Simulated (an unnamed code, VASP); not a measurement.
# AlAs: VASP beside the unnamed code, part 2 of 2

One calculation is typed for both programs; each brings its own data sets. How far apart do they land? The cell is taken from a series of runs on this material, whose earlier steps may have relaxed, scaled, displaced or heated it; both programs get it as it stands.

VASP 6.6.1 and the unnamed code.

So far: The structure; VASP: zone-centre phonons, LDA.

**3. The unnamed code: zone-centre phonons, LDA**

Level of this step: the unnamed code beside VASP: Kohn-Sham DFT, plane waves, LDA (unnamed code).

The unnamed code runs on its PAW soft_1 files.

The same cell, functional (in two slightly different forms) and mesh now go to the unnamed code, which takes its cutoff from its data sets.

File input.yaml:

```yaml
crystal:
  lattice:
    - [0.0, 2.7874019174, 2.8988698139]
    - [2.7874019174, 0.0, 2.8988698139]
    - [2.7874019174, 2.7874019174, 0.0]
  atoms:
    - { symbol: Al, position: [0.0, 0.0, 0.0] }
    - { symbol: As, position: [0.75, 0.75, 0.75] }
kpoints:
  mp_grid: { grid: [12, 12, 12] }
hamiltonian:
  xc: lda
  pseudopotentials: { kind: paw, paw: { folder: soft_1 }, xc_functional: pbe }
scf:
  occupations: { method: fixed }
output:
  eigenvalues: true
phonons:
  method: dfpt
  dielectric: true
  rigid_motions: translations
```

Launch:

```
> dft run input.yaml --threads 4 --pin off --max-ram 10240MiB --backend cpu --events-out ev --progress --plain --runs-dir out
```

Numbers of over 12 decimals in the logs are rounded to 6 here.

Log:

```text
Engine: dft, aarch64-unknown-linux-gnu
Pseudopotentials: kind: paw
Pseudopotential: Al, paw, valence charge 3, recommended cutoff 420 eV (normal), soft_1/Al.paw
Pseudopotential: As, paw, valence charge 15, recommended cutoff 420 eV (normal), soft_1/As.paw
Functional definition: SPW92
  exchange = slater_x
  correlation = pw_c
Crystal: 2 atoms, lattice volume = 45.046 Å³
Basis set: ecut = 420 eV, 901 PW (Γ), exchange–correlation on 54×54×54 points (8 copies of the dense FFT grid, shifted against one another)
Bands: 13, of which v1, the nominal top of the filled ones, is band 9 counted from 1 (8 counted from 0)
Symmetry: 8 space group operations
k-points: 868 of 1728 (irreducible under 1 space group operation, time reversal used)
Non-local potential: Al, projectors of the file, l = 0: 2, l = 1: 2, l = 2: 1
Non-local potential: As, projectors of the file, l = 0: 2, l = 1: 2, l = 2: 3, l = 3: 1
PAW form: soft (Blöchl's): semilocal exchange-correlation on the pseudo side does not see the compensation charge
PAW frozen core: Al, regenerated for the run's functional, and the local potential with it (the file was generated under x = pbe(κ = 0.804, μ = 0.219515), c = pbe(β = 0.066725))
PAW frozen core: As, regenerated for the run's functional, and the local potential with it (the file was generated under x = pbe(κ = 0.804, μ = 0.219515), c = pbe(β = 0.066725))
PAW one-centre angular grid: Al, 110 points (default); XC on 64 Gauss nodes
PAW one-centre angular grid: As, 590 points (default); XC on 64 Gauss nodes
Initial density: superposition of atomic densities (chi_scale 0.1, normalization cell, long waves kept (reshape's long-wave potential 0.00 eV rms))
Initial wavefunctions: pseudopotential atomic-orbital guess
Functional: x = slater, c = lda
SCF iter   1: F=—  HF=-5287.745982 eV  |F-HF|=—  |Δ(HF+E_count)|=         —  Δρ=3.75e-2  dr2=7.61e-1  ethr=3.10e-3  ⟨swp⟩=4.6  Hψ=58070  notcnv=0  defer=1540
preconditioner: auto → none  [insulator: Δε(μ)=1.775 eV  Ē_g=10.155 eV  n_scr=14 (ndim 8)  ℏωp=15.6 eV  f_vac=0.000  ε∞_Penn≈3.4]
SCF iter   2: F=—  HF=-5287.514729 eV  |F-HF|=—  |Δ(HF+E_count)|=   2.31e-1  Δρ=1.57e-2  dr2=8.27e-2  ethr=3.10e-3  ⟨swp⟩=2.1  Hψ=20865  notcnv=0  defer=1536
SCF iter   3: F=—  HF=-5287.489840 eV  |F-HF|=—  |Δ(HF+E_count)|=   2.49e-2  Δρ=4.25e-3  dr2=8.44e-3  ethr=4.60e-4  ⟨swp⟩=2.6  Hψ=20493  notcnv=0  defer=1633
SCF iter   4: F=—  HF=-5287.486340 eV  |F-HF|=—  |Δ(HF+E_count)|=   3.50e-3  Δρ=9.04e-4  dr2=2.08e-4  ethr=4.69e-5  ⟨swp⟩=2.0  Hψ=20708  notcnv=0  defer=1735
SCF iter   5: F=—  HF=-5287.486295 eV  |F-HF|=—  |Δ(HF+E_count)|=   4.46e-5  Δρ=1.68e-4  dr2=4.83e-6  ethr=1.15e-6  ⟨swp⟩=3.0  Hψ=16818  notcnv=0  defer=1735
SCF iter   6: F=—  HF=-5287.486295 eV  |F-HF|=—  |Δ(HF+E_count)|=   1.64e-7  Δρ=2.04e-5  dr2=6.67e-8  ethr=2.68e-8  ⟨swp⟩=2.0  Hψ=18743  notcnv=0
SCF iter   7: F=—  HF=-5287.486295 eV  |F-HF|=—  |Δ(HF+E_count)|=   2.99e-8  Δρ=8.59e-7  dr2=2.39e-10  ethr=3.71e-10  ⟨swp⟩=2.5  Hψ=18696  notcnv=0
SCF iter   8: F=-5287.486295 eV  HF=-5287.486295 eV  |F-HF|=0.00e0  |Δ(HF+E_count)|=  2.15e-10  Δρ=7.01e-8  dr2=8.93e-13  ethr=1.00e-12  ⟨swp⟩=7.5  Hψ=66635  notcnv=0
SCF 1 converged in 8 iterations: F = -5287.486295 eV  dr2 = 8.93e-13
  greatest PAW one-centre occupation: 0.999 electrons in one spin orbital (limit 2), on the As atom at site 1 (counted from 0), in its partial waves of l = 2
NSCF: frozen V_eff on 3 k-points
DFPT response loops at Γ: preconditioner auto → none (the input reference at scf.mixing.eps_inf says where Resta's filter doesn't serve); β = 0.50; Broyden in place of MSR1
── the response to a field inside a basis, on 12×12×12 k-points: an SCF that follows is theirs, and a resumed run solves both again ──
Bands: 10, of which v1, the nominal top of the filled ones, is band 9 counted from 1 (8 counted from 0)
k-points: 468 of 1728 (irreducible under 2 space group operations, time reversal used)
Initial density: handed on by an earlier stage of this run
Initial wavefunctions: pseudopotential atomic-orbital guess (no wavefunctions were taken with the density)
Eigensolver: Dense (468 Hₖ)
SCF iter   1: F=—  HF=-5287.485472 eV  |F-HF|=—  |Δ(HF+E_count)|=         —  Δρ=7.30e-5  dr2=8.50e-7  ethr=1.00e-1
preconditioner: auto → none  [insulator: Δε(μ)=1.303 eV  Ē_g=7.662 eV  n_scr=14 (ndim 8)  ℏωp=15.6 eV  f_vac=0.002  ε∞_Penn≈5.2]
SCF iter   2: F=—  HF=-5287.485471 eV  |F-HF|=—  |Δ(HF+E_count)|=   1.76e-7  Δρ=4.06e-5  dr2=2.99e-7  ethr=4.72e-9
SCF iter   3: F=-5287.485471 eV  HF=-5287.485471 eV  |F-HF|=3.31e-8  |Δ(HF+E_count)|=   6.71e-8  Δρ=8.68e-6  dr2=2.56e-8  ethr=1.66e-9
SCF 1 converged in 3 iterations: F = -5287.485471 eV  dr2 = 2.56e-8
DFPT response loops at Γ: mixed as the last ones told, above
WARN: field response: ε∞ stands inside a basis, on 12×12×12 points; the force constants stand on the 12×12×12 k-mesh, whose period is 13.08 times the interband length at k = (0.0000, 0.0000, 0.0000), direct gap 1.821 eV, under 14: take them and everything formed from them as unconverged, and compare with a denser kpoints.mp_grid
SCF converged after 8 iterations
Free energy (F): -5287.486295 eV
Harris-Foulkes:  -5287.486295 eV  (|F-HF|=0.00e0)
Internal energy: -5287.486295 eV  (E = F + TS)
E sigma→0 (E₀):  -5287.486295 eV
Fermi energy:    6.004528 eV
--- Per-component energies (eV) ---
  E_band       = -276.037742
  E_kinetic    = 121.483946
  E_local      = -2381.471273  (includes V_loc(G=0)·N_el)
  E_nonlocal   = -378.929131
  E_hartree    = 1294.454848
  E_xc         = -107.832236
  E_vxc        = -103.781234  (∫ρ·V_xc dr)
  E_paw        = -2377.604674  (= ΣΔE_a)
  E_vpaw       = -122.249712  (= ΣTr[D̂ρ^β])
  E_aug_tail   = -0.000010  (compensation charges beyond the density's cutoff)
  E_ewald      = -1459.718712
  E_core_change = 2.130946  (= ΣΔE_core)
  E_smearing   = -0.000000  (= −TS)
  E_closure    = -0.000000  (closes the sum)
  Σ components = -5287.486295   (vs F -5287.486295, Δ=0.00e0)
--- Band table (eV; the first three rows and the last of 868) ---
  k-point 0: bands = [... 5 lower, -6.0090, 5.8005, 6.0045, 6.0045, 7.8259, 10.2016, 10.2016, 10.2619]
  k-point 1: bands = [... 5 lower, -5.9403, 5.1205, 5.7922, 5.9367, 8.3813, 10.2665, 10.3406, 10.4285]
  k-point 2: bands = [... 5 lower, -5.7405, 3.8027, 5.5775, 5.7713, 8.6533, 10.6135, 10.6595, 11.0931]
  k-point 867: bands = [... 5 lower, -4.5897, 0.3268, 4.9493, 5.2763, 7.9449, 10.4798, 10.7573, 13.5595]
--- Phonons (Γ-DFPT): 4 representative perturbations + reference, on 868 of 1728 k-points (Σ response iterations 12) ---
  k mesh reduced under 1 symmetry operation, with k and −k counted as one. Each operation leaves every solved perturbation unchanged. A smaller set is not considered because the run solves the response to a homogeneous field
  ASR residual: 1.129e-5 → 0.000e0 eV/Å²; symmetrization residual: 1.406e-6 eV/Å²
  ASR residual per site (eV/Å²): 1.13e-5 9.56e-6
  Γ frequencies (cm⁻¹): 0.00 0.00 0.00 351.97 351.97 356.02
  ε∞ (high-frequency dielectric tensor):
        9.468097     0.000000     0.000000
        0.000000     9.468097     0.000000
        0.000000     0.000000     9.696650
  ε⁰ (static dielectric tensor: ions relaxed, cell fixed):
       11.431291     0.000000     0.000000
        0.000000    11.431291     0.000000
        0.000000     0.000000    11.954839
  ε⁰ − ε∞ (ionic part):
        1.963194     0.000000     0.000000
        0.000000     1.963194     0.000000
        0.000000     0.000000     2.258190
  softest optical mode at Γ: 351.97 cm⁻¹; the repairs (sum rule, projections) moved no ω² at Γ by more than (0.45 cm⁻¹)²
  Born effective charges Z* (e; rows j = field, columns β = displacement):
    site 0:
         2.10162    0.00000    0.00000
         0.00000    2.10162    0.00000
         0.00000    0.00000    2.27993
    site 1:
        -2.10162   -0.00000    0.00000
        -0.00000   -2.10162    0.00000
         0.00000   -0.00000   -2.27993
  Z* charge neutrality: 8.968e-4 e pre-enforcement
  solved inside a basis spanned on kpoints, on 12×12×12 k-points, its susceptibility summed on 16×16×16: ε∞ is read to err by 2.8e-2, Z* by 1.7e-2 e (field_mesh: kpoints solves on kpoints); Z* is corrected for what the basis lacks
  optical modes at Γ without the LO–TO term, one row a degenerate level:
      ω (cm⁻¹)  modes    IR ((D/Å)²/amu)
        351.97      2            10.2734
        356.02      1             6.0453
  optical modes at Γ + LO–TO along q̂ = [1.0000, 0.0000, 0.0000]:
      ω (cm⁻¹)  modes    IR ((D/Å)²/amu)
        351.97      1             5.1367
        356.02      1             6.0453
        386.75      1             5.1367
  optical modes at Γ + LO–TO along q̂ = [0.0000, 1.0000, 0.0000]:
      ω (cm⁻¹)  modes    IR ((D/Å)²/amu)
        351.97      1             5.1367
        356.02      1             6.0453
        386.75      1             5.1367
  optical modes at Γ + LO–TO along q̂ = [0.0000, 0.0000, 1.0000]:
      ω (cm⁻¹)  modes    IR ((D/Å)²/amu)
        351.97      2            10.2734
        395.31      1             6.0453
```

Wall time 1.7 min (4 threads of Arm Neoverse V2, shared host); peak memory 1.9 GiB.

The column dr2 measures how far the density is from self-consistency, as an energy; F and HF (Harris–Foulkes) agree once it is small.

**4. Side by side**

Known differences besides the potentials themselves: fixed occupations in the unnamed code, narrow Gaussian smearing in VASP; VASP's response is taken on the typed mesh, the unnamed code refines its own for the field response alone; the data sets hold 18 valence electrons in the unnamed code (on its PAW soft_1 files) and 8 in VASP; the cutoff is 420 eV in the unnamed code and 500 eV in VASP; VASP's log shows a relativistic correction to its local exchange, the unnamed code's none. Total energies have different zeros and are not compared.

Both answers:

| quantity | unnamed code | VASP | difference |
| --- | --- | --- | --- |
| ε∞ xx | 9.47 | 9.52 | -0.55 % |
| ε∞ yy | 9.47 | 9.52 | -0.55 % |
| ε∞ zz | 9.70 | 9.74 | -0.40 % |
| Born charge of Al1 (mean of the diagonal) (e) | 2.16 | 2.14 | +0.02 |
| Born charge of As2 (mean of the diagonal) (e) | -2.16 | -2.14 | -0.02 |
| optical mode 1 to 2 (cm⁻¹) | 352.0 | 354.2 | -0.64 % |
| optical mode 3 (cm⁻¹) | 356.0 | 358.5 | -0.69 % |

Modes are paired by rising frequency, not by their patterns, so a pair may set unlike modes beside each other; they are those without the splitting of longitudinal modes.

**5. Summary of results**

| Item | Value |
| --- | --- |
| r.m.s. difference of the optical zone-centre modes, each program's sorted by frequency (zone-centre phonons, LDA) | 2.3 cm⁻¹ |
| difference in optical mode 3 (zone-centre phonons, LDA) | -0.7 % |

What this shows: The r.m.s. difference of the optical zone-centre modes, each program's sorted by frequency is 2.3 cm⁻¹ (zone-centre phonons, LDA). The data sets hold unlike numbers of valence electrons (18 in the unnamed code and 8 in VASP), so part of the differences may come from the potentials. Among the rows given in per cent, the largest difference of the zone-centre phonons, LDA pair is in optical mode 3, -0.7 %. Such differences can come from data sets, numerical settings and the points named under the comparisons, not from the functional's error against experiment.

[Lines on the potential files, build, host, timing and source positions are cut from VASP's logs without a mark.]

[Logs are printed without paths, hosts, clocks, repeated set-up lines and the standing remarks that a program may print on its own settings, such as how far it seeks lower states.]

[Hosts, paths, dates, database ids (printed as entryN), source tags and the programs' standing remarks are cut or masked in the printed files.]

[VASP runs that did not converge can be left out without a line of their own.]
